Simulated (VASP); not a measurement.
# HfPRu (P-62m) in VASP: further runs

The runs below take HfPRu through single point, with PBEsol.

Everything below comes from runs of VASP 6.6.1. Logs are shortened: lines on timing, memory, paths and dates and some standing lists are left out, and cuts for length are marked.

**1. The cell of the first run**

Symmetry: P-62m, No. 189, hexagonal system. Conventional cell: a = 6.244 Å, b = 6.244 Å, c = 3.670 Å, α = 90.00°, β = 90.00°, γ = 120.00°. Within 3.4 Å of Hf (site symmetry m2m) lie 5 P at 2.60 to 2.62 Å and 6 Ru at 2.79 to 2.91 Å and 4 Hf at 3.25 Å. Within 3.2 Å of P (site symmetry -6) lie 3 Ru at 2.40 Å and 6 Hf at 2.62 Å. P (site symmetry -62m) has 6 Ru at 2.39 Å and 3 Hf at 2.60 Å within 3.2 Å. Ru (site symmetry m2m) has 4 P at 2.39 to 2.40 Å and 2 Ru at 2.66 Å and 6 Hf at 2.79 to 2.91 Å within 3.2 Å.

**2. Single point, PBEsol (13.77 Å³/atom)**

The input, INCAR:

```
SYSTEM = HfPRu
PREC = Accurate
ENCUT = 520
EDIFF = 1E-6
ISMEAR = 0
SIGMA = 0.1
LREAL = .FALSE.
LASPH = .TRUE.
NELM = 100
ALGO = Normal
ISIF = 2
LWAVE = .FALSE.
LCHARG = .FALSE.
GGA = PS
NBANDS = 54
```

The input, KPOINTS:

```
regular mesh
0
G
  6 6 10
  0 0 0
```

The input, POSCAR:

```
HfPRu
1.0
    6.2439180404      0.0000000000      0.0000000000
   -3.1219590202      5.4073916422      0.0000000000
    0.0000000000      0.0000000000      3.6699087695
Hf P Ru
3 3 3
Direct
    0.0000000000      0.5834641562      0.5000000000
    0.4165358438      0.4165358438      0.5000000000
    0.5834641562      0.0000000000      0.5000000000
    0.6666666667      0.3333333333      0.0000000000
    0.3333333333      0.6666666667      0.0000000000
    0.0000000000      0.0000000000      0.5000000000
    0.2460500009      0.0000000000      0.0000000000
    0.7539499991      0.7539499991      0.0000000000
    0.0000000000      0.2460500009      0.0000000000
```

Potentials or basis: VASP PAW PBE potentials, release 64 (Hf_pv, P, Ru_pv).

Launch:

```bash
> cat potpaw_PBE.64/Hf_pv/POTCAR potpaw_PBE.64/P/POTCAR potpaw_PBE.64/Ru_pv/POTCAR > POTCAR
> mpirun -np 1 vasp_std > vasp.out
```

OUTCAR:

```text
SYSTEM = HfPRu
   PREC = Accurate
   ENCUT = 520
   EDIFF = 1E-6
   ISMEAR = 0
   LREAL = .FALSE.
   LASPH = .TRUE.
   NELM = 100
   ISIF = 2
   GGA = PS

 ion  position               nearest neighbor table
   1  0.000  0.583  0.500-   6 2.60   5 2.62   5 2.62   4 2.62   4 2.62   9 2.79   9 2.79   8 2.91
                             8 2.91   7 2.91   7 2.91   2 3.25   2 3.25   3 3.25   3 3.25
   2  0.417  0.417  0.500-   6 2.60   4 2.62   4 2.62   5 2.62   5 2.62   8 2.79   8 2.79   9 2.91
                             9 2.91   7 2.91   7 2.91   1 3.25   1 3.25   3 3.25   3 3.25
   3  0.583  0.000  0.500-   6 2.60   4 2.62   4 2.62   5 2.62   5 2.62   7 2.79   7 2.79   9 2.91
                             8 2.91   8 2.91   9 2.91   2 3.25   1 3.25   2 3.25   1 3.25
   4  0.667  0.333  0.000-   9 2.40   7 2.40   8 2.40   3 2.62   3 2.62   1 2.62   1 2.62   2 2.62
                             2 2.62
   5  0.333  0.667  0.000-   7 2.40   9 2.40   8 2.40   1 2.62   1 2.62   3 2.62   3 2.62   2 2.62
                             2 2.62
   6  0.000  0.000  0.500-   7 2.39   7 2.39   9 2.39   8 2.39   8 2.39   9 2.39   3 2.60   2 2.60
                             1 2.60
   7  0.246  0.000  0.000-   6 2.39   6 2.39   5 2.40   4 2.40   9 2.66   8 2.66   3 2.79   3 2.79
                             1 2.91   2 2.91   1 2.91   2 2.91
   8  0.754  0.754  0.000-   6 2.39   6 2.39   5 2.40   4 2.40   7 2.66   9 2.66   2 2.79   2 2.79
                             1 2.91   1 2.91   3 2.91   3 2.91
   9  0.000  0.246  0.000-   6 2.39   6 2.39   4 2.40   5 2.40   7 2.66   8 2.66   1 2.79   1 2.79
                             2 2.91   2 2.91   3 2.91   3 2.91

  LATTYP: Found a hexagonal cell.
 ALAT       =     6.2439180404
 C/A-ratio  =     0.5877573578

  Lattice vectors:

 A1 = (   6.2439180404,   0.0000000000,   0.0000000000)
 A2 = (  -3.1219590202,   5.4073916422,   0.0000000000)
 A3 = (   0.0000000000,   0.0000000000,   3.6699087695)

Analysis of symmetry for initial positions (statically):
=====================================================================
 Subroutine PRICEL returns:
 Original cell was already a primitive cell.

 Routine SETGRP: Setting up the symmetry group for a
 hexagonal supercell.

 Subroutine GETGRP returns: Found 12 space group operations
 (whereof 12 operations were pure point group operations)
 out of a pool of 24 trial point group operations.

The static configuration has the point symmetry D_3h.

Analysis of symmetry for dynamics (positions and initial velocities):
=====================================================================
 Subroutine PRICEL returns:
 Original cell was already a primitive cell.

 Routine SETGRP: Setting up the symmetry group for a
 hexagonal supercell.

 Subroutine GETGRP returns: Found 12 space group operations
 (whereof 12 operations were pure point group operations)
 out of a pool of 24 trial point group operations.

The dynamic configuration has the point symmetry D_3h.

 Subroutine INISYM returns: Found 12 space group operations
 (whereof 12 operations are pure point group operations),
 and found     1 'primitive' translations

----------------------------------------------------------------------------------------

                                     Primitive cell

  volume of cell :     123.9083

  direct lattice vectors                    reciprocal lattice vectors
     6.243918040  0.000000000  0.000000000     0.160155850  0.092466023  0.000000000
    -3.121959020  5.407391642  0.000000000     0.000000000  0.184932046  0.000000000
     0.000000000  0.000000000  3.669908770     0.000000000  0.000000000  0.272486338

  length of vectors
     6.243918040  6.243918040  3.669908770     0.184932046  0.184932046  0.272486338

  position of ions in fractional coordinates (direct lattice)
     0.000000000  0.583464156  0.500000000
     0.416535844  0.416535844  0.500000000
     0.583464156  0.000000000  0.500000000
     0.666666667  0.333333333  0.000000000
     0.333333333  0.666666667  0.000000000
     0.000000000  0.000000000  0.500000000
     0.246050001  0.000000000  0.000000000
     0.753949999  0.753949999  0.000000000
     0.000000000  0.246050001  0.000000000

  ion indices of the primitive-cell ions
   primitive index   ion index
                 1           1
                 2           2
                 3           3
                 4           4
                 5           5
                 6           6
                 7           7
                 8           8
                 9           9

----------------------------------------------------------------------------------------

 KPOINTS: regular mesh

Automatic generation of k-mesh.
 Grid dimensions read from file:
 generate k-points for:    6    6   10

 Generating k-lattice:

  Cartesian coordinates                     Fractional coordinates (reciprocal lattice)
     0.026692642  0.015411004  0.000000000     0.166666667  0.000000000  0.000000000
     0.000000000  0.030822008  0.000000000     0.000000000  0.166666667  0.000000000
     0.000000000  0.000000000  0.027248634     0.000000000  0.000000000  0.100000000

  Length of vectors
     0.030822008  0.030822008  0.027248634

  Shift w.r.t. Gamma in fractional coordinates (k-lattice)
     0.000000000  0.000000000  0.000000000

 Subroutine IBZKPT returns following result:
 ===========================================

 Found     42 irreducible k-points:

 Following reciprocal coordinates:
            Coordinates               Weight
  0.000000  0.000000  0.000000      1.000000
  0.166667 -0.000000  0.000000      6.000000
  0.333333  0.000000  0.000000      6.000000
  0.500000  0.000000  0.000000      3.000000
  0.166667  0.166667  0.000000      6.000000
  0.333333  0.166667  0.000000     12.000000
[... 16 lines left out ...]
  0.166667 -0.000000  0.300000     12.000000
  0.333333  0.000000  0.300000     12.000000
 [... further k-points ...]
   k-points           NKPTS =     42   k-points in BZ     NKDIM =     42   number of bands    NBANDS=     54
   number of dos      NEDOS =    301   number of ions     NIONS =      9
   total plane-waves  NPLWV =  64512
   dimension x,y,z NGX =    48 NGY =   48 NGZ =   28
   dimension x,y,z NGXF=    96 NGYF=   96 NGZF=   56
   ions per type =               3   3   3
   NGX,Y,Z   is equivalent  to a cutoff of  12.78, 12.78, 12.68 a.u.
   NGXF,Y,Z  is equivalent  to a cutoff of  25.56, 25.56, 25.37 a.u.
 SYSTEM =  HfPRu
   PREC   = accura    normal or accurate (medium, high low for compatibility)
   ISTART =      0    job   : 0-new  1-cont  2-samecut
   ICHARG =      2    charge: 1-file 2-atom 10-const
   ISPIN  =      1    spin polarized calculation?
   LNONCOLLINEAR =      F non collinear calculations
   LSORBIT =      F    spin-orbit coupling
   LASPH  =      T    aspherical Exc in radial PAW
   ENCUT  =  520.0 eV  38.22 Ry    6.18 a.u.  11.61 11.61  6.82*2*pi/ulx,y,z
   NELM   =    100;   NELMIN=  2; NELMDL= -5     # of ELM steps
   EDIFF  = 0.1E-05   stopping-criterion for ELM
   LREAL  =      F    real-space projection
   EDIFFG = 0.1E-04   stopping-criterion for IOM
   NSW    =      0    number of steps for IOM
   IBRION =     -1    ionic relax: 0-MD 1-quasi-New 2-CG
   NFREE  =      0    steps in history (QN), initial steepest desc. (CG)
   ISIF   =      2    stress and relaxation
   ISYM   =      2    0-nonsym 1-usesym 2-fastsym
   POTIM  = 0.5000    time-step for ionic-motion
   TEBEG  =    0.0;   TEEND  =   0.0 temperature during run
   PSTRESS=    0.0 pullay stress
   NELECT =      87.0000    total number of electrons
   NUPDOWN=      -1.0000    fix difference up-down
   EMIN   =  10.00;   EMAX   =-10.00  energy-range for DOS
   EFERMI =   0.00;   METHOD = LEGACY
   ISMEAR =     0;   SIGMA  =   0.10  broadening in eV -4-tet -1-fermi 0-gaus
   EFERMI_NEDOS =   21; number of points for ismear=-14 and -15
   IALGO  =     38    algorithm
   IMIX   =      4    mixing-type and parameters
     AMIX     =   0.40;   BMIX     =  1.00
     AMIX_MAG =   1.60;   BMIX_MAG =  1.00
  volume/ion in A,a.u.               =      13.77        92.91
  Fermi-wavevector in a.u.,A,eV,Ry     =   1.455061  2.749666 28.806283  2.117202
  Thomas-Fermi vector in A             =   2.572139
   LORBIT       =      0    0 simple, 1 ext, 2 COOP (PROOUT), +10 PAW based schemes
   GGA     = PS    functional components
   LHFCALC =     F    Hartree Fock is set to
   AEXX    =    0.0000 exact exchange contribution
   IVDW    =     0    specifies the selected vdW correction
   LEPSILON=     F    determine dielectric tensor
   LRPA    =     F    only Hartree local field effects (RPA)
 non-spin polarized calculation
 Gauss-broadening in eV      SIGMA  =   0.10
  energy-cutoff  :      520.00
  volume of cell :      123.91
 maximum number of plane-waves:      3361
 NGX is ok and might be reduce to    48
   NGX = 23   NGY = 23   NGZ = 13

 number of electron      86.9999988 magnetization

 Free energy of the ion-electron system (eV)
  ---------------------------------------------------
  ext. energy  EPLUGINS =         0.00000000
  ---------------------------------------------------
  free energy    TOTEN  =       -89.30390469 eV

  energy without entropy =      -89.27063565  energy(sigma->0) =      -89.28727017

 E-fermi :  10.8677     XC(G=0): -13.2292

 val. band max:       10.8621305608   @ k =   0.3333   0.3333   0.2000
 cond. band min:      10.8678963259   @ k =   0.5000   0.0000   0.3000
 fundamental gap:      0.0057657651
 Fermi energy:        10.8676541073

 k-point     1 :       0.0000    0.0000    0.0000
  band No.  band energies     occupation
      1     -32.3873      2.00000
      2     -32.1022      2.00000
      3     -32.1022      2.00000
      4     -31.8892      2.00000
      5     -31.8892      2.00000
      6     -31.8409      2.00000
[... 46 lines left out ...]
     53      14.2015      0.00000
     54      14.6105      0.00000
[... 1309 lines left out ...]
     53      14.6135      0.00000
     54      15.1243      0.00000

 [... further k-points ...]

------------------------ aborting loop because EDIFF is reached ----------------------------------------

  FORCE on cell =-STRESS in cart. coord.  units (eV):
  Direction    XX          YY          ZZ          XY          YZ          ZX
  --------------------------------------------------------------------------------------
  -------------------------------------------------------------------------------------
  Total       12.7632946     12.7632946     12.6548568      0.0000000      0.0000000      0.0000000
  in kB      165.0338717    165.0338717    163.6317334      0.0000000      0.0000000      0.0000000
  external PRESSURE =     164.5664923 kB  Pullay stress =       0.0000000 kB

 VOLUME and BASIS-vectors are now :
 -----------------------------------------------------------------------------
  energy-cutoff  :      520.00
  volume of cell :      123.91
      direct lattice vectors                 reciprocal lattice vectors
     6.243918040  0.000000000  0.000000000     0.160155850  0.092466023  0.000000000
    -3.121959020  5.407391642  0.000000000     0.000000000  0.184932046  0.000000000
     0.000000000  0.000000000  3.669908770     0.000000000  0.000000000  0.272486338

 POSITION                                       TOTAL-FORCE (eV/Angst)
 -----------------------------------------------------------------------------------
     -1.82155      3.15502      1.83495         0.003460     -0.005993      0.000000
      1.30041      2.25237      1.83495         0.003460      0.005993     -0.000000
      3.64310      0.00000      1.83495        -0.006921     -0.000000      0.000000
      3.12196      1.80246      0.00000         0.000000      0.000000      0.000000
     -0.00000      3.60493      0.00000         0.000000     -0.000000      0.000000
      0.00000      0.00000      1.83495         0.000000      0.000000      0.000000
      1.53632      0.00000      0.00000         0.044206     -0.000000      0.000000
      2.35380      4.07690      0.00000        -0.022103     -0.038283      0.000000
     -0.76816      1.33049      0.00000        -0.022103      0.038283     -0.000000
 -----------------------------------------------------------------------------------
    total drift:                                0.000001      0.000002      0.000000

  FREE ENERGIE OF THE ION-ELECTRON SYSTEM (eV)
  ---------------------------------------------------
  free  energy   TOTEN  =       -89.3039046912 eV

  energy  without entropy=      -89.2706356462  energy(sigma->0) =      -89.28727017
```

Wall time 7.7 min (1 thread of Intel Xeon 8259CL, shared host); peak memory 0.4 GiB.

Results:

- Free energy: -89.3039 eV
- Pressure: 16.5 GPa
- Largest force: 0.044 eV/Å
- Band gap on the k mesh: zero (an odd number of electrons rules out a gap without spin polarisation)

Forces on the atoms (eV/Å):
```
Hf   0.003 -0.006  0.000
Hf   0.003  0.006  0.000
Hf  -0.007  0.000  0.000
P    0.000  0.000  0.000
P    0.000  0.000  0.000
P    0.000  0.000  0.000
Ru   0.044  0.000  0.000
Ru  -0.022 -0.038  0.000
Ru  -0.022  0.038  0.000
```

Stress tensor (GPa, compression positive):
```
16.50  0.00  0.00
 0.00 16.50  0.00
 0.00  0.00 16.36
```

Levels at points of the mesh, in eV from the Fermi level:
```tsv
k point	band 40	band 41	band 42	band 43	band 44	band 45	band 46	band 47	band 48	band 49
(0.00, 0.00, 0.00)	-2.40	-0.54	-0.07	-0.07	0.06	0.47	1.01	1.01	1.26	1.78
(0.50, 0.00, 0.00)	-1.63	-1.37	-0.63	-0.57	-0.15	0.03	1.14	1.20	1.77	1.95
(0.00, 0.00, 0.50)	-1.61	-1.61	-1.33	-0.85	-0.85	0.66	1.44	1.44	1.71	1.71
(0.50, 0.00, 0.50)	-1.81	-1.73	-1.64	-1.21	-1.12	0.58	1.29	2.37	2.44	2.57
```

Caveat: the cell stands under pressure; the PAW data sets were made with another functional, which shifts forces and pressure a little; spin-orbit coupling is left out, which moves the levels of the heavy elements.

(Part 1 of 2 ends here.)
